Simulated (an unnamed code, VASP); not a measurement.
# MgO: VASP beside the unnamed code, part 2 of 2

Aim: how closely do two programs agree when they are given the same cell, functional and k mesh? The cell is taken from a series of runs on this material, whose earlier steps may have relaxed, scaled, displaced or heated it; both programs get it as it stands.

VASP 6.6.1 and the unnamed code.

So far: The starting structure; VASP: zone-centre phonons, PBEsol.

## Step 3: unnamed code: zone-centre phonons, PBEsol

Level of this step: the unnamed code beside VASP: Kohn-Sham DFT, plane waves, PBEsol (unnamed code).

The unnamed code runs on its default PAW (the set named soft_2) files.

The same cell, functional, mesh and smearing now go to the unnamed code, which takes its cutoff from its data sets.

input.yaml

```yaml
crystal:
  lattice:
    - [3.3026049124, -2.882e-07, 0.0]
    - [-1.6513022066, 2.8601398969, 0.0]
    - [0.0, 0.0, 5.0215876258]
  atoms:
    - { symbol: Mg, position: [0.3333333333, 0.6666666667, 0.0037979953] }
    - { symbol: Mg, position: [0.6666666667, 0.3333333333, 0.5037979953] }
    - { symbol: O, position: [0.3333333333, 0.6666666667, 0.4008020047] }
    - { symbol: O, position: [0.6666666667, 0.3333333333, 0.9008020047] }
total_charge: 0.08
kpoints:
  mp_grid: { grid: [12, 12, 8] }
hamiltonian:
  xc: pbesol
scf:
  occupations: { method: fermi_dirac, width: 0.1 }
  n_extra_bands: 10
output:
  eigenvalues: true
phonons:
  method: dfpt
```

The run is started by

```console
$ dft run input.yaml --threads 4 --pin off --max-ram 8192MiB --backend cpu --events-out ev --progress --plain --runs-dir out
```

Numbers of over 12 decimals in the logs are rounded to 6 here.

The log of the run:

```text
scf.n_extra_bands = 10 over 16 filled bands (N_el = 31.9): the run solves 26 bands
Engine: dft, aarch64-unknown-linux-gnu
Pseudopotentials: kind: paw
Pseudopotential: Mg, paw, valence charge 10, recommended cutoff 420 eV (normal), Mg.paw
Pseudopotential: O, paw, valence charge 6, recommended cutoff 420 eV (normal), O.paw
Functional definition: PBEsol
  exchange = pbesol_x
  correlation = pbesol_c
Crystal: 4 atoms, lattice volume = 47.433 Å³
Basis set: ecut = 420 eV, 929 PW (Γ), exchange–correlation on 48×48×72 points (8 copies of the dense FFT grid, shifted against one another)
Bands: 26, of which v1, the nominal top of the filled ones, is band 16 counted from 1 (15 counted from 0)
Symmetry: 12 space group operations
k-points: 320 of 1152 (irreducible under 2 space group operations, time reversal used)
Non-local potential: Mg, projectors of the file, l = 0: 3, l = 1: 2, l = 2: 1
Non-local potential: O, projectors of the file, l = 0: 2, l = 1: 2, l = 2: 1
PAW form: soft (Blöchl's): semilocal exchange-correlation on the pseudo side does not see the compensation charge
PAW frozen core: Mg, regenerated for the run's functional, and the local potential with it (the file was generated under x = pbe(κ = 0.804, μ = 0.219515), c = pbe(β = 0.066725))
PAW frozen core: O, regenerated for the run's functional, and the local potential with it (the file was generated under x = pbe(κ = 0.804, μ = 0.219515), c = pbe(β = 0.066725))
PAW one-centre angular grid: Mg, 110 points (default); XC on 64 Gauss nodes
PAW one-centre angular grid: O, 110 points (default); XC on 64 Gauss nodes
Initial density: superposition of atomic densities (neutral atoms scaled as one to the charged cell's electrons: chi_scale 0, normalization atom), corrected by the library's trained network
Initial wavefunctions: pseudopotential atomic-orbital guess
Functional: x = pbesol(κ = 0.804, μ = 0.123457), c = pbesol(β = 0.046)
SCF iter   1: F=—  HF=-4951.694705 eV  |F-HF|=—  |Δ(HF+E_count)|=         —  Δρ=1.32e-2  dr2=7.67e-2  ethr=1.77e-3  ⟨swp⟩=5.1  Hψ=38445  notcnv=0  defer=478
preconditioner: auto → LDOS  [metal: Δε(μ)=0.049 eV  Ē_g=17.918 eV  σ=0.100 eV  W_gap=0.12  n_scr=22 (ndim 8)  ℏωp=21.5 eV  f_vac=0.034  D(μ)=0.68/eV (n_scr^D=2)  β→1.0]
SCF iter   2: F=—  HF=-4951.690081 eV  |F-HF|=—  |Δ(HF+E_count)|=   4.62e-3  Δρ=1.39e-2  dr2=6.75e-2  ethr=2.40e-4  ⟨swp⟩=2.0  Hψ=15502  notcnv=0  defer=1138
SCF iter   3: F=—  HF=-4951.671940 eV  |F-HF|=—  |Δ(HF+E_count)|=   1.81e-2  Δρ=7.93e-4  dr2=2.35e-4  ethr=2.11e-4  ⟨swp⟩=2.0  Hψ=11525  notcnv=0  defer=1138
SCF iter   4: F=—  HF=-4951.671856 eV  |F-HF|=—  |Δ(HF+E_count)|=   8.38e-5  Δρ=1.00e-4  dr2=1.55e-6  ethr=7.35e-7  ⟨swp⟩=2.0  Hψ=11635  notcnv=0  defer=1138
SCF iter   5: F=—  HF=-4951.671858 eV  |F-HF|=—  |Δ(HF+E_count)|=   1.24e-6  Δρ=4.21e-5  dr2=2.80e-7  ethr=4.87e-9  ⟨swp⟩=2.0  Hψ=12284  notcnv=0  defer=1138
SCF iter   6: F=—  HF=-4951.671857 eV  |F-HF|=—  |Δ(HF+E_count)|=   4.00e-7  Δρ=7.18e-6  dr2=8.06e-9  ethr=8.76e-10  ⟨swp⟩=2.6  Hψ=11712  notcnv=0  defer=1138
SCF iter   7: F=—  HF=-4951.671857 eV  |F-HF|=—  |Δ(HF+E_count)|=   5.65e-9  Δρ=8.61e-7  dr2=1.18e-10  ethr=2.52e-11  ⟨swp⟩=2.0  Hψ=12265  notcnv=0  defer=1138
SCF iter   8: F=-4951.671857 eV  HF=-4951.671857 eV  |F-HF|=9.09e-13  |Δ(HF+E_count)|=  1.15e-10  Δρ=7.58e-8  dr2=1.40e-12  ethr=1.00e-12  ⟨swp⟩=10.4  Hψ=42429  notcnv=0
SCF 1 converged in 8 iterations: F = -4951.671857 eV  dr2 = 1.40e-12
  greatest PAW one-centre occupation: 1.000 electrons in one spin orbital (limit 2), on the Mg atom at site 1 (counted from 0), in its partial waves of l = 0
DFPT response loops at Γ: preconditioner auto → Kerker (q_TF=auto, 2.554 Å⁻¹) (partly filled bands, converged f_vac=0.032); β = 1.00, the filter's whole step (`scf.mixing.beta` (0.50) is not read by the response loops under this deck's `scf.mixing.preconditioner`; to damp them name `kerker` or `kerker_dos`, under which they read `scf.mixing.beta`, and type it under 1.00, their step now; both keys bind the ground state too); Broyden in place of MSR1
SCF converged after 8 iterations
Free energy (F): -4951.671857 eV
Harris-Foulkes:  -4951.671857 eV  (|F-HF|=9.09e-13)
Internal energy: -4951.642439 eV  (E = F + TS)
E sigma→0 (E₀):  -4951.657148 eV
Entropy (-TS):   -0.029418 eV (-7.354 meV/atom)
Fermi energy:    4.778276 eV
--- Per-component energies (eV) ---
  E_band       = -670.318742
  E_kinetic    = 505.714122
  E_local      = -3732.518409  (includes V_loc(G=0)·N_el)
  E_nonlocal   = 287.957840
  E_hartree    = 1327.374227
  E_xc         = -205.333901
  E_vxc        = -264.419927  (∫ρ·V_xc dr)
  E_paw        = -865.784249  (= ΣΔE_a)
  E_vpaw       = -121.805761  (= ΣTr[D̂ρ^β])
  E_aug_tail   = 0.004920  (compensation charges beyond the density's cutoff)
  E_ewald      = -2269.245289
  E_core_change = 0.188300  (= ΣΔE_core)
  E_smearing   = -0.029418  (= −TS)
  E_closure    = 0.000000  (closes the sum)
  E_deformation_potential = 1.156505  (in the stress; not in F)
  Σ components = -4951.671857   (vs F -4951.671857, Δ=0.00e0)
--- Band table (eV; the first three rows and the last of 320) ---
  k-point 0: bands = [... 12 lower, 4.0993, 4.4211, 4.4211, 4.7940, 8.2551, 13.2927, 15.0220, 18.9611, ... 6 higher]
  k-point 1: bands = [... 12 lower, 4.1111, 4.4083, 4.4083, 4.5635, 8.5125, 12.9843, 15.3434, 18.9668, ... 6 higher]
  k-point 2: bands = [... 12 lower, 4.1449, 4.1449, 4.3719, 4.3719, 9.1340, 12.3338, 16.0447, 19.0148, ... 6 higher]
  k-point 319: bands = [... 12 lower, 3.2295, 3.2295, 4.3528, 4.3528, 12.6665, 12.6665, 15.2673, 15.2673, ... 6 higher]
--- Phonons (Γ-DFPT): 4 representative perturbations + reference, on 320 of 1152 k-points (Σ response iterations 14) ---
  k mesh reduced under 2 symmetry operations, with k and −k counted as one. Each operation leaves every solved perturbation unchanged. A smaller set is not used because it would not reduce the number of displacements times k-points to solve
  ASR residual: 5.796e-5 → 0.000e0 eV/Å²; symmetrization residual: 1.980e-5 eV/Å²
  ASR residual per site (eV/Å²): 5.80e-5 5.80e-5 3.40e-5 3.40e-5
  Γ frequencies (cm⁻¹): 0.00 0.00 0.00 184.05 184.05 422.85 429.45 512.66 517.18 517.18 518.51 518.51
  non-analytic LO–TO correction: not included (Born effective charges unavailable; polar crystals: no LO–TO splitting at Γ)
```

Elapsed: 65 s, on 4 threads of Arm Neoverse N1, shared host; peak memory 1.1 GiB.

In the SCF lines HF is the Harris–Foulkes energy and dr2 the Hartree energy of the density residual, in eV; the loop may stop once dr2 is under the threshold and the program's other checks hold. Hψ counts applications of the Hamiltonian.

## Step 4: Differences

Known differences besides the potentials themselves: the cutoff is 420 eV in the unnamed code and 600 eV in VASP; the unnamed code makes its cores anew for this functional, VASP keeps those of its PBE data sets. Total energies have different zeros and are not compared.

Both answers:

```
                  quantity  unnamed  VASP  difference
optical mode 1 to 2 (cm⁻¹)   184.1  184.7     -0.36 %
     optical mode 3 (cm⁻¹)   422.9  425.5     -0.63 %
     optical mode 4 (cm⁻¹)   429.4  432.3     -0.66 %
     optical mode 5 (cm⁻¹)   512.7  516.8     -0.80 %
optical mode 6 to 7 (cm⁻¹)   517.2  520.6     -0.65 %
optical mode 8 to 9 (cm⁻¹)   518.5  521.7     -0.60 %
```

Modes are paired by rising frequency, not by their patterns, so a pair may set unlike modes beside each other; they are those without the splitting of longitudinal modes. The cell carries a charge of +0.08 e against a uniform background, so its pressure also hangs on how the neutralising background is counted, and in a defect's cell a gap may be the spacing between its levels.

## Step 5: What came out

```
r.m.s. difference of the optical zone-centre modes, each program's sorted by frequency (zone-centre phonons, PBEsol) : 2.9 cm⁻¹
difference in optical mode 5 (zone-centre phonons, PBEsol)                                                           : -0.8 %
```

**Reading.** The r.m.s. difference of the optical zone-centre modes, each program's sorted by frequency is 2.9 cm⁻¹ (zone-centre phonons, PBEsol). The data sets hold unlike numbers of valence electrons (31.92 in the unnamed code and 15.92 in VASP), so part of the differences may come from the potentials. Among the rows given in per cent, the largest difference of the zone-centre phonons, PBEsol pair is in optical mode 5, -0.8 %. Such differences can come from data sets, numerical settings and the points named under the comparisons, not from the functional's error against experiment.

[Lines on the potential files, build, host, timing and source positions are cut from VASP's logs without a mark.]

[Logs are printed without paths, hosts, clocks, repeated set-up lines and the standing remarks that a program may print on its own settings, such as how far it seeks lower states.]

[Hosts, paths, dates, database ids (printed as entryN), source tags and the programs' standing remarks are cut or masked in the printed files.]

[VASP runs that did not converge can be left out without a line of their own.]
